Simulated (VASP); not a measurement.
# CsRb2IrF6 (Fm-3m) in VASP: single point with r2SCAN

Aim: the single point of CsRb2IrF6 with r2SCAN.

Everything below comes from runs of VASP 6.6.1. Logs are shortened: lines on timing, memory, paths and dates and some standing lists are left out, and cuts for length are marked.

### Step 1. The cell of the first run

The structure is cubic, space group Fm-3m (No. 225). Conventional cell: a = 9.594 Å, b = 9.594 Å, c = 9.594 Å, α = 90.00°, β = 90.00°, γ = 90.00°. Within 3.6 Å of Cs (site symmetry m-3m) lie 6 F at 2.76 Å. Within 4.5 Å of Rb (site symmetry -43m) lie 12 F at 3.41 Å and 4 Cs at 4.15 Å and 4 Ir at 4.15 Å. Within 2.7 Å of Ir (site symmetry m-3m) lie 6 F at 2.04 Å. Within 2.7 Å of F (site symmetry 4mm) lie 1 Ir at 2.04 Å.

### Step 2. Single point, r2SCAN

POSCAR

```
CsRb2IrF6
1.0
    6.7842840000      0.0000000000      0.0000000000
    3.3921420000      5.8753622905      0.0000000000
    3.3921420000      1.9584540968      5.5393446900
Cs Rb Ir F
1 2 1 6
Direct
    0.5000000000      0.5000000000      0.5000000000
    0.7500000000      0.7500000000      0.7500000000
    0.2500000000      0.2500000000      0.2500000000
    0.0000000000      0.0000000000      0.0000000000
    0.7877400000      0.2122600000      0.2122600000
    0.2122600000      0.2122600000      0.7877400000
    0.2122600000      0.7877400000      0.7877400000
    0.2122600000      0.7877400000      0.2122600000
    0.7877400000      0.2122600000      0.7877400000
    0.7877400000      0.7877400000      0.2122600000
```

INCAR.step1

```
PREC     = Accurate       # precision mode
ENCUT    = 520            # plane-wave cutoff, eV
ISMEAR   = -1             # smearing method
SIGMA    = 0.1            # smearing width, eV
LREAL    = False          # projectors in reciprocal space
LASPH    = True           # aspherical terms in the spheres
NELM     = 80             # most SCF steps
NBANDS   = 50             # bands
GGA      = PE             # functional
ALGO     = Normal         # electronic algorithm
EDIFF    = 1E-4           # SCF threshold, eV
LWAVE    = True           # write WAVECAR
LCHARG   = False          # write CHGCAR
```

INCAR.step2

```
PREC     = Accurate       # precision mode
ENCUT    = 520            # plane-wave cutoff, eV
EDIFF    = 1E-7           # SCF threshold, eV
ISMEAR   = -1             # smearing method
SIGMA    = 0.1            # smearing width, eV
LREAL    = False          # projectors in reciprocal space
LASPH    = True           # aspherical terms in the spheres
NELM     = 80             # most SCF steps
ALGO     = Normal         # electronic algorithm
ISIF     = 2              # what is computed and relaxed
LWAVE    = False          # write WAVECAR
LCHARG   = False          # write CHGCAR
METAGGA  = R2SCAN         # meta-GGA
LMIXTAU  = True         
NBANDS   = 50             # bands
ISTART   = 1
```

KPOINTS

```
Automatic mesh
0
Gamma
  4 4 4
```

Potentials or basis: VASP PAW PBE potentials, release 64 (Cs_sv, Rb_sv, Ir, F).

Started as:

```sh
cat potpaw_PBE.64/Cs_sv/POTCAR potpaw_PBE.64/Rb_sv/POTCAR potpaw_PBE.64/Ir/POTCAR potpaw_PBE.64/F/POTCAR > POTCAR
cp INCAR.step1 INCAR
mpirun -np 1 vasp_std > vasp.out
cp INCAR.step2 INCAR
mpirun -np 1 vasp_std > vasp.out
```

OUTCAR:

```text
PREC = Accurate
   ENCUT = 520
   EDIFF = 1E-7
   ISMEAR = -1
   LREAL = False
   LASPH = True
   NELM = 80
   ISIF = 2
   METAGGA = R2SCAN
   ISTART = 1

 ion  position               nearest neighbor table
   1  0.500  0.500  0.500-   3 4.15   2 4.15   2 4.15   3 4.15   3 4.15   2 4.15   2 4.15   3 4.15

   2  0.750  0.750  0.750-   8 3.41  10 3.41   8 3.41  10 3.41   5 3.41   5 3.41   7 3.41   7 3.41
                             6 3.41   9 3.41   9 3.41   6 3.41   4 4.15   1 4.15   4 4.15   1 4.15
   3  0.250  0.250  0.250-   6 3.41   9 3.41   9 3.41   6 3.41   7 3.41   7 3.41   5 3.41   5 3.41
                            10 3.41   8 3.41   8 3.41  10 3.41   4 4.15   1 4.15   1 4.15   4 4.15
   4  0.000  0.000  0.000-   5 2.04   7 2.04   8 2.04   9 2.04   6 2.04  10 2.04   2 4.15   3 4.15
                             2 4.15   3 4.15   2 4.15   3 4.15   3 4.15   2 4.15
   5  0.788  0.212  0.212-   4 2.04   2 3.41   2 3.41   3 3.41   3 3.41
   6  0.212  0.212  0.788-   4 2.04   3 3.41   3 3.41   2 3.41   2 3.41
   7  0.212  0.788  0.788-   4 2.04   3 3.41   3 3.41   2 3.41   2 3.41
   8  0.212  0.788  0.212-   4 2.04   2 3.41   2 3.41   3 3.41   3 3.41
   9  0.788  0.212  0.788-   4 2.04   3 3.41   3 3.41   2 3.41   2 3.41
  10  0.788  0.788  0.212-   4 2.04   2 3.41   2 3.41   3 3.41   3 3.41

  LATTYP: Found a face centered cubic cell.
 ALAT       =     9.5944264438

  Lattice vectors:

 A1 = (   6.7842840000,   0.0000000000,   0.0000000000)
 A2 = (   3.3921420000,   5.8753622905,   0.0000000000)
 A3 = (   3.3921420000,   1.9584540968,   5.5393446900)

Analysis of symmetry for initial positions (statically):
=====================================================================
 Subroutine PRICEL returns:
 Original cell was already a primitive cell.

 Routine SETGRP: Setting up the symmetry group for a
 face centered cubic supercell.

 Subroutine GETGRP returns: Found 48 space group operations
 (whereof 48 operations were pure point group operations)
 out of a pool of 48 trial point group operations.

The static configuration has the point symmetry O_h .

Analysis of symmetry for dynamics (positions and initial velocities):
=====================================================================
 Subroutine PRICEL returns:
 Original cell was already a primitive cell.

 Routine SETGRP: Setting up the symmetry group for a
 face centered cubic supercell.

 Subroutine GETGRP returns: Found 48 space group operations
 (whereof 48 operations were pure point group operations)
 out of a pool of 48 trial point group operations.

The dynamic configuration has the point symmetry O_h .
[... 107 lines left out ...]
   TEBEG  =    0.0;   TEEND  =   0.0 temperature during run
   PSTRESS=    0.0 pullay stress
   NELECT =      78.0000    total number of electrons
   NUPDOWN=      -1.0000    fix difference up-down
   EMIN   =  10.00;   EMAX   =-10.00  energy-range for DOS
   EFERMI =   0.00;   METHOD = LEGACY
   ISMEAR =    -1;   SIGMA  =   0.10  broadening in eV -4-tet -1-fermi 0-gaus
   EFERMI_NEDOS =   21; number of points for ismear=-14 and -15
   IALGO  =     38    algorithm
   IMIX   =      4    mixing-type and parameters
     AMIX     =   0.40;   BMIX     =  1.00
     AMIX_MAG =   1.60;   BMIX_MAG =  1.00
  volume/ion in A,a.u.               =      22.08       149.00
  Fermi-wavevector in a.u.,A,eV,Ry     =   1.157286  2.186953 18.222429  1.339311
  Thomas-Fermi vector in A             =   2.293899
   LORBIT       =      0    0 simple, 1 ext, 2 COOP (PROOUT), +10 PAW based schemes
   METAGGA = R2SCAN    functional components
   LHFCALC =     F    Hartree Fock is set to
   AEXX    =    0.0000 exact exchange contribution
   IVDW    =     0    specifies the selected vdW correction
   LEPSILON=     F    determine dielectric tensor
   LRPA    =     F    only Hartree local field effects (RPA)
 non-spin polarized calculation
  energy-cutoff  :      520.00
  volume of cell :      220.80
 maximum number of plane-waves:      5962
   NGX = 25   NGY = 25   NGZ = 25

 number of electron      77.9999995 magnetization

 Free energy of the ion-electron system (eV)
  ---------------------------------------------------
  ext. energy  EPLUGINS =         0.00000000
  ---------------------------------------------------
  free energy    TOTEN  =      -147.93054279 eV

  energy without entropy =     -147.93054025  energy(sigma->0) =     -147.93054152

 E-fermi :   2.0291     XC(G=0):  -8.5863

 val. band max:        0.4827031643   @ k =   0.5000   0.5000   0.0000
 cond. band min:       3.3461558723   @ k =   0.0000   0.0000   0.0000
 fundamental gap:      2.8634527080
 Fermi energy:         2.0291396172

 k-point     1 :       0.0000    0.0000    0.0000
  band No.  band energies     occupation
      1     -27.4015      2.00000
      2     -27.3907      2.00000
      3     -24.0372      2.00000
      4     -23.7468      2.00000
      5     -23.7468      2.00000
      6     -23.6605      2.00000
[... 413 lines left out ...]
     49       7.6603      0.00000
     50       7.6603      0.00000

------------------------ aborting loop because EDIFF is reached ----------------------------------------

  FORCE on cell =-STRESS in cart. coord.  units (eV):
  Direction    XX          YY          ZZ          XY          YZ          ZX
  --------------------------------------------------------------------------------------
  -------------------------------------------------------------------------------------
  Total       -2.3148692     -2.3148692     -2.3148692     -0.0000000      0.0000000     -0.0000000
  in kB      -16.7973194    -16.7973194    -16.7973194     -0.0000000      0.0000000     -0.0000000
  external PRESSURE =     -16.7973194 kB  Pullay stress =       0.0000000 kB

 VOLUME and BASIS-vectors are now :
 -----------------------------------------------------------------------------
  energy-cutoff  :      520.00
  volume of cell :      220.80
      direct lattice vectors                 reciprocal lattice vectors
     6.784284000  0.000000000  0.000000000     0.147399490 -0.085101135 -0.060175590
     3.392142000  5.875362291  0.000000000     0.000000000  0.170202270 -0.060175590
     3.392142000  1.958454097  5.539344690     0.000000000  0.000000000  0.180526769

 POSITION                                       TOTAL-FORCE (eV/Angst)
 -----------------------------------------------------------------------------------
      6.78428      3.91691      2.76967         0.000000      0.000000      0.000000
     10.17643      5.87536      4.15451         0.000000      0.000000      0.000000
      3.39214      1.95845      1.38484         0.000000      0.000000      0.000000
      0.00000      0.00000      0.00000         0.000000      0.000000      0.000000
      6.78428      1.66281      1.17578         0.000000     -0.195643     -0.138341
      4.83217      2.78986      4.36356        -0.169432     -0.097822      0.138341
      6.78428      6.17101      4.36356         0.000000      0.195643      0.138341
      4.83217      5.04396      1.17578        -0.169432      0.097822     -0.138341
      8.73639      2.78986      4.36356         0.169432     -0.097822      0.138341
      8.73639      5.04396      1.17578         0.169432      0.097822     -0.138341
 -----------------------------------------------------------------------------------
    total drift:                                0.000000      0.000000      0.000000

  FREE ENERGIE OF THE ION-ELECTRON SYSTEM (eV)
  ---------------------------------------------------
  free  energy   TOTEN  =      -147.9305427922 eV

  energy  without entropy=     -147.9305402484  energy(sigma->0) =     -147.93054152
```

Run time: 6.4 min. Hardware: 1 thread of Intel Xeon Platinum 8488C (Sapphire Rapids), shared host; peak memory 0.44 GiB.

Results:

| Quantity | Value |
| --- | --- |
| Free energy | -147.9305 eV |
| Pressure | -1.7 GPa |
| Largest force | 0.240 eV/Å |
| Band gap on the k mesh | 2.86 eV, indirect (least direct gap 2.96 eV) |

Forces in eV/Å, atoms in the order of the input:
```
Cs   0.000  0.000  0.000
Rb   0.000  0.000  0.000
Rb   0.000  0.000  0.000
Ir   0.000  0.000  0.000
F    0.000 -0.196 -0.138
F   -0.169 -0.098  0.138
F    0.000  0.196  0.138
F   -0.169  0.098 -0.138
F    0.169 -0.098  0.138
F    0.169  0.098 -0.138
```

Caveat: the PAW data sets were made with another functional, which shifts forces and pressure a little; spin-orbit coupling is left out, which moves the levels of the heavy elements. A k mesh can miss the band edges.
